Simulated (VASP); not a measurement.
# Hf7SnO15 (a cell with a defect) in VASP: settings compared

The runs below take Hf7SnO15 (a cell with a defect) through single point, with LDA, PBE.

Program: VASP 6.6.1. These are calculated values, not measurements. Logs are shortened: lines on timing, memory, paths and dates and some standing lists are left out, and cuts for length are marked.

## Step 1: The cell of the first run

The cell holds a defect, 23 atoms: a = 7.471 Å, b = 6.784 Å, c = 7.336 Å, α = 63.75°, β = 65.72°, γ = 61.72°.

## Step 2: Single point, LDA

Input file INCAR:

```
SYSTEM = Hf7SnO15
PREC = Accurate
ENCUT = 520
EDIFF = 1E-6
ISMEAR = -1
SIGMA = 0.01
LREAL = .FALSE.
LASPH = .TRUE.
NELM = 120
ALGO = Normal
ISIF = 2
LWAVE = .FALSE.
LCHARG = .FALSE.
NBANDS = 104
GGA_COMPAT = .FALSE.
```

Input file KPOINTS:

```
Automatic mesh
0
Gamma
  1 1 1
  0.25 0.25 0.25
```

Input file POSCAR:

```
Hf7SnO15
1.0
   -0.8929106200      5.2124939800      5.2775973300
    4.2687115500      0.0000000000      5.2725637200
    5.1616221700      5.2124939800     -0.0050336100
Hf Sn O
7 1 15
Direct
    0.4447096600      0.2636701600      0.0074613500
    0.9435066600      0.7829928200      0.5141852200
    0.0109603600      0.7797917000      0.9449035400
    0.5006977800      0.2786786500      0.4463150400
    0.0732994500      0.2146774700      0.4833229300
    0.5478521100      0.7409128000      0.9803575900
    0.9825820900      0.2260752000      0.0526909800
    0.5616421800      0.6779413800      0.5287727600
    0.1199573200      0.8492861000      0.6095431600
    0.6288710200      0.3363066200      0.1086088600
    0.1100031600      0.4192343500      0.1369273600
    0.6266460000      0.9376220000      0.6436980700
    0.3649543400      0.6668462000      0.8827582400
    0.8670687400      0.1739823100      0.3826888700
    0.3944375400      0.0658503000      0.3821186100
    0.8904193900      0.5800499000      0.8640627500
    0.2963944100      0.0402742000      0.0348603700
    0.0132259000      0.1384488700      0.8015029400
    0.5225331400      0.6170492300      0.2961382100
    0.1753222400      0.4585948400      0.4744021500
    0.6935829500      0.9573143400      0.9789852400
    0.4673607900      0.3692345300      0.6958413600
    0.9617221900      0.8735257500      0.2008887000
```

Potentials or basis: VASP PAW LDA potentials, release 64 (Hf_pv, Sn_d, O).

Started as:

```bash
$ cat potpaw_LDA.64/Hf_pv/POTCAR potpaw_LDA.64/Sn_d/POTCAR potpaw_LDA.64/O/POTCAR > POTCAR
$ mpirun -np 1 vasp_std > vasp.out
```

OUTCAR:

```text
SYSTEM = Hf7SnO15
   PREC = Accurate
   ENCUT = 520
   EDIFF = 1E-6
   ISMEAR = -1
   LREAL = .FALSE.
   LASPH = .TRUE.
   NELM = 120
   ISIF = 2

 ion  position               nearest neighbor table
   1  0.445  0.264  0.007-  22 2.03  21 2.05  10 2.12  11 2.17  17 2.17  13 2.32  15 2.42   6 3.33
                             5 3.45   7 3.45   4 3.46   3 3.47   8 3.47   6 3.58
   2  0.944  0.783  0.514-   9 2.01  23 2.06  12 2.07  20 2.11  14 2.25  16 2.28   8 3.20   3 3.39
                             5 3.39   7 3.41   4 3.44   6 3.48   5 3.59
   3  0.011  0.780  0.945-  21 2.05  23 2.08  11 2.15   9 2.15  18 2.19  13 2.28  16 2.30   7 3.35
                             2 3.39   5 3.40   1 3.47   6 3.49   7 3.57
   4  0.501  0.279  0.446-  22 2.07  12 2.10  20 2.11  19 2.12  10 2.18  15 2.22  14 2.37   8 3.28
                             5 3.31   2 3.44   1 3.46   6 3.50   7 3.55   8 3.67
   5  0.073  0.215  0.483-  18 2.05  15 2.06  20 2.09  14 2.12   9 2.13  11 2.26   4 3.31   2 3.39
                             3 3.40   1 3.45   7 3.46   2 3.59   8 3.62   8 3.74
   6  0.548  0.741  0.980-  19 2.04  17 2.07  13 2.10  21 2.20  16 2.20  12 2.20  10 2.32   1 3.33
                             7 3.47   8 3.48   2 3.48   3 3.49   4 3.50   1 3.58
   7  0.983  0.226  0.053-  17 2.05  18 2.07  16 2.11  14 2.13  23 2.20  10 2.28  11 2.32   3 3.35
                             2 3.41   1 3.45   5 3.46   6 3.47   4 3.55   3 3.57
   8  0.562  0.678  0.529-  19 2.08  22 2.19  15 2.26  13 2.39  12 2.55   9 2.82   2 3.20   4 3.28
                             1 3.47   6 3.48   5 3.62   4 3.67   5 3.74
   9  0.120  0.849  0.610-   2 2.01   5 2.13   3 2.15   8 2.82
  10  0.629  0.336  0.109-   1 2.12   4 2.18   7 2.28   6 2.32
  11  0.110  0.419  0.137-   3 2.15   1 2.17   5 2.26   7 2.32
  12  0.627  0.938  0.644-   2 2.07   4 2.10   6 2.20   8 2.55
  13  0.365  0.667  0.883-   6 2.10   3 2.28   1 2.32   8 2.39
  14  0.867  0.174  0.383-   5 2.12   7 2.13   2 2.25   4 2.37
  15  0.394  0.066  0.382-   5 2.06   4 2.22   8 2.26   1 2.42
  16  0.890  0.580  0.864-   7 2.11   6 2.20   2 2.28   3 2.30
  17  0.296  0.040  0.035-   7 2.05   6 2.07   1 2.17
  18  0.013  0.138  0.802-   5 2.05   7 2.07   3 2.19
  19  0.523  0.617  0.296-   6 2.04   8 2.08   4 2.12
  20  0.175  0.459  0.474-   5 2.09   4 2.11   2 2.11
  21  0.694  0.957  0.979-   3 2.05   1 2.05   6 2.20
  22  0.467  0.369  0.696-   1 2.03   4 2.07   8 2.19
  23  0.962  0.874  0.201-   2 2.06   3 2.08   7 2.20

  LATTYP: Found a base centered monoclinic cell.
 ALAT       =    10.3232492488
 B/A-ratio  =     1.0098552993
 C/A-ratio  =     0.6571515129
 COS(beta)  =    -0.6284796796

  Lattice vectors:

 A1 = (  -5.1616221700,   5.2124939800,   0.0050336100)
 A2 = (  -5.1616221700,  -5.2124939800,   0.0050336100)
 A3 = (   4.2687115500,   0.0000000000,   5.2725637200)

Analysis of symmetry for initial positions (statically):
=====================================================================
 Subroutine PRICEL returns:
 Original cell was already a primitive cell.

 Routine SETGRP: Setting up the symmetry group for a
 base centered monoclinic supercell.

 Subroutine GETGRP returns: Found  1 space group operations
 (whereof  1 operations were pure point group operations)
 out of a pool of  4 trial point group operations.

The static configuration has the point symmetry C_1 .

Analysis of symmetry for dynamics (positions and initial velocities):
=====================================================================
 Subroutine PRICEL returns:
 Original cell was already a primitive cell.

 Routine SETGRP: Setting up the symmetry group for a
 base centered monoclinic supercell.

 Subroutine GETGRP returns: Found  1 space group operations
 (whereof  1 operations were pure point group operations)
 out of a pool of  4 trial point group operations.

The dynamic configuration has the point symmetry C_1 .

 Subroutine INISYM returns: Found  1 space group operations
 (whereof  1 operations are pure point group operations),
 and found     1 'primitive' translations

----------------------------------------------------------------------------------------

                                     Primitive cell

  volume of cell :     283.9399

  direct lattice vectors                    reciprocal lattice vectors
    -0.892910620  5.212493980  5.277597330    -0.096792351  0.095923372  0.078363895
     4.268711550  0.000000000  5.272563720     0.096977163 -0.095923372  0.111147536
     5.161622170  5.212493980 -0.005033610     0.096792351  0.095923372 -0.078363895

  length of vectors
     7.471306207  6.783938862  7.335697803     0.157197177  0.175953511  0.157197177

  position of ions in fractional coordinates (direct lattice)
     0.444709660  0.263670160  0.007461350
     0.943506660  0.782992820  0.514185220
     0.010960360  0.779791700  0.944903540
     0.500697780  0.278678650  0.446315040
     0.073299450  0.214677470  0.483322930
     0.547852110  0.740912800  0.980357590
[... 15 lines left out ...]
     0.467360790  0.369234530  0.695841360
     0.961722190  0.873525750  0.200888700

  ion indices of the primitive-cell ions
   primitive index   ion index
                 1           1
                 2           2
                 3           3
                 4           4
                 5           5
                 6           6
[... 15 lines left out ...]
                22          22
                23          23

----------------------------------------------------------------------------------------

 KPOINTS: Automatic mesh

Automatic generation of k-mesh.
 Grid dimensions read from file:
 generate k-points for:    1    1    1

 Generating k-lattice:

  Cartesian coordinates                     Fractional coordinates (reciprocal lattice)
    -0.096792351  0.095923372  0.078363895     1.000000000  0.000000000  0.000000000
     0.096977163 -0.095923372  0.111147536     0.000000000  1.000000000 -0.000000000
     0.096792351  0.095923372 -0.078363895     0.000000000 -0.000000000  1.000000000

  Length of vectors
     0.157197177  0.175953511  0.157197177

  Shift w.r.t. Gamma in fractional coordinates (k-lattice)
     0.250000000  0.250000000  0.250000000

 Subroutine IBZKPT returns following result:
 ===========================================

 Found      2 irreducible k-points:

 Following reciprocal coordinates:
            Coordinates               Weight
  0.250000  0.250000  0.250000      2.000000
 -0.000000 -0.250000 -0.000000      2.000000
   k-points           NKPTS =      2   k-points in BZ     NKDIM =      2   number of bands    NBANDS=    104
   number of dos      NEDOS =    301   number of ions     NIONS =     23
   total plane-waves  NPLWV = 156800
   dimension x,y,z NGX =    56 NGY =   50 NGZ =   56
   dimension x,y,z NGXF=   112 NGYF=  100 NGZF=  112
   ions per type =               7   1  15
   NGX,Y,Z   is equivalent  to a cutoff of  12.46, 12.25, 12.69 a.u.
   NGXF,Y,Z  is equivalent  to a cutoff of  24.92, 24.51, 25.38 a.u.
 SYSTEM =  Hf7SnO15
   PREC   = accura    normal or accurate (medium, high low for compatibility)
   ISTART =      0    job   : 0-new  1-cont  2-samecut
   ICHARG =      2    charge: 1-file 2-atom 10-const
   ISPIN  =      1    spin polarized calculation?
   LNONCOLLINEAR =      F non collinear calculations
   LSORBIT =      F    spin-orbit coupling
   LASPH  =      T    aspherical Exc in radial PAW
   ENCUT  =  520.0 eV  38.22 Ry    6.18 a.u.  13.89 12.61 13.64*2*pi/ulx,y,z
   NELM   =    120;   NELMIN=  2; NELMDL= -5     # of ELM steps
   EDIFF  = 0.1E-05   stopping-criterion for ELM
   LREAL  =      F    real-space projection
   EDIFFG = 0.1E-04   stopping-criterion for IOM
   NSW    =      0    number of steps for IOM
   IBRION =     -1    ionic relax: 0-MD 1-quasi-New 2-CG
   NFREE  =      0    steps in history (QN), initial steepest desc. (CG)
   ISIF   =      2    stress and relaxation
   ISYM   =      2    0-nonsym 1-usesym 2-fastsym
   POTIM  = 0.5000    time-step for ionic-motion
   TEBEG  =    0.0;   TEEND  =   0.0 temperature during run
   PSTRESS=    0.0 pullay stress
   NELECT =     174.0000    total number of electrons
   NUPDOWN=      -1.0000    fix difference up-down
   EMIN   =  10.00;   EMAX   =-10.00  energy-range for DOS
   EFERMI =   0.00;   METHOD = LEGACY
   ISMEAR =    -1;   SIGMA  =   0.01  broadening in eV -4-tet -1-fermi 0-gaus
   EFERMI_NEDOS =   21; number of points for ismear=-14 and -15
   IALGO  =     38    algorithm
   IMIX   =      4    mixing-type and parameters
     AMIX     =   0.40;   BMIX     =  1.00
     AMIX_MAG =   1.60;   BMIX_MAG =  1.00
  volume/ion in A,a.u.               =      12.35        83.31
  Fermi-wavevector in a.u.,A,eV,Ry     =   1.390537  2.627733 26.308121  1.933592
  Thomas-Fermi vector in A             =   2.514462
   LORBIT       =      0    0 simple, 1 ext, 2 COOP (PROOUT), +10 PAW based schemes
   GGA     = CA    functional components
   LHFCALC =     F    Hartree Fock is set to
   AEXX    =    0.0000 exact exchange contribution
   IVDW    =     0    specifies the selected vdW correction
   LEPSILON=     F    determine dielectric tensor
   LRPA    =     F    only Hartree local field effects (RPA)
 non-spin polarized calculation
  energy-cutoff  :      520.00
  volume of cell :      283.94
 maximum number of plane-waves:      7636
 NGX is ok and might be reduce to    56
   NGX = 27   NGY = 25   NGZ = 27

 number of electron     174.0000002 magnetization

 Free energy of the ion-electron system (eV)
  ---------------------------------------------------
  ext. energy  EPLUGINS =         0.00000000
  ---------------------------------------------------
  free energy    TOTEN  =      -242.46489514 eV

  energy without entropy =     -242.46489514  energy(sigma->0) =     -242.46489514

 E-fermi :   3.9354     XC(G=0): -11.6500

 val. band max:        3.6472595401   @ k =  -0.0000  -0.2500  -0.0000
 cond. band min:       6.3643574616   @ k =   0.2500   0.2500   0.2500
 fundamental gap:      2.7170979215
 Fermi energy:         3.9353630205

 k-point     1 :       0.2500    0.2500    0.2500
  band No.  band energies     occupation
      1     -26.6141      2.00000
      2     -26.5684      2.00000
      3     -26.5375      2.00000
      4     -26.4861      2.00000
      5     -26.4388      2.00000
      6     -26.4169      2.00000
[... 91 lines left out ...]
     98       8.5353      0.00000
     99       8.6281      0.00000

 k-point     2 :      -0.0000   -0.2500   -0.0000
  band No.  band energies     occupation
      1     -26.6158      2.00000
      2     -26.5772      2.00000
      3     -26.5424      2.00000
      4     -26.4859      2.00000
      5     -26.4412      2.00000
      6     -26.4062      2.00000
[... 91 lines left out ...]
     98       8.5590      0.00000
     99       8.6091      0.00000
 [bands above 99 left out]

------------------------ aborting loop because EDIFF is reached ----------------------------------------

  FORCE on cell =-STRESS in cart. coord.  units (eV):
  Direction    XX          YY          ZZ          XY          YZ          ZX
  --------------------------------------------------------------------------------------
  -------------------------------------------------------------------------------------
  Total      -23.1512860    -26.7924711    -21.3547873      1.9160366      2.3877289      3.2198254
  in kB     -130.6349365   -151.1809221   -120.4978977     10.8115512     13.4731528     18.1683941
  external PRESSURE =    -134.1045854 kB  Pullay stress =       0.0000000 kB

 VOLUME and BASIS-vectors are now :
 -----------------------------------------------------------------------------
  energy-cutoff  :      520.00
  volume of cell :      283.94
      direct lattice vectors                 reciprocal lattice vectors
    -0.892910620  5.212493980  5.277597330    -0.096792351  0.095923372  0.078363895
     4.268711550  0.000000000  5.272563720     0.096977163 -0.095923372  0.111147536
     5.161622170  5.212493980 -0.005033610     0.096792351  0.095923372 -0.078363895

 POSITION                                       TOTAL-FORCE (eV/Angst)
 -----------------------------------------------------------------------------------
      0.76696      2.35694      3.73718        -0.144178     -0.121278      0.070389
      5.15393      7.59821      9.10524         0.076925      0.071149      0.284927
      8.19615      4.98243      4.16459         0.120465     -0.026337      0.155527
      3.04623      4.93630      4.10959        -0.055722      0.031204      0.185059
      3.34568      2.90139      1.51631        -0.412268      0.577468     -0.106056
      7.73380      7.96578      6.79292         0.076863      0.190305      0.136439
[... 15 lines left out ...]
      4.75051      6.06318      4.40985        -0.088195      0.047201     -0.165396
      3.90701      6.06010      9.68029         0.037607      0.032662      0.072372
 -----------------------------------------------------------------------------------
    total drift:                               -0.001230      0.000156     -0.000403

  FREE ENERGIE OF THE ION-ELECTRON SYSTEM (eV)
  ---------------------------------------------------
  free  energy   TOTEN  =      -242.4648951375 eV

  energy  without entropy=     -242.4648951375  energy(sigma->0) =     -242.46489514
```

Run time: 2.4 min. Hardware: 1 thread of Intel Xeon 8481C, shared host; peak memory 0.33 GiB.

Results:

- Free energy: -242.4649 eV
- Pressure: -13.4 GPa
- Largest force: 0.717 eV/Å
- Band gap on the k mesh: 2.72 eV

Forces in eV/Å, atoms in the order of the input:
```
Hf  -0.144 -0.121  0.070
Hf   0.077  0.071  0.285
Hf   0.120 -0.026  0.156
Hf  -0.056  0.031  0.185
Hf  -0.412  0.577 -0.106
Hf   0.077  0.190  0.136
Hf  -0.066  0.007 -0.141
Sn   0.126 -0.243 -0.170
O    0.408 -0.326 -0.224
O    0.131 -0.015 -0.125
O   -0.219 -0.038  0.049
O   -0.145  0.033  0.090
O    0.070  0.260 -0.055
O   -0.264  0.089  0.049
O    0.485 -0.321  0.254
O    0.198 -0.005  0.061
O    0.025  0.021  0.163
O   -0.202  0.075 -0.058
O   -0.175 -0.162 -0.239
O    0.045 -0.042 -0.151
O   -0.031 -0.136 -0.136
O   -0.088  0.047 -0.165
O    0.038  0.033  0.072
```

Levels at points of the mesh, in eV from the valence-band top:
```csv
k point,band 83,band 84,band 85,band 86,band 87,band 88,band 89,band 90,band 91,band 92
"(0.25, 0.25, 0.25)",-1.39,-1.30,-1.18,-0.89,-0.02,2.72,3.47,3.66,3.81,3.91
```

Caveat: the k points lie up to 0.55 Å⁻¹ apart; spin-orbit coupling is left out, which moves the levels of the heavy elements.

(Continued in part 2 of 2.)
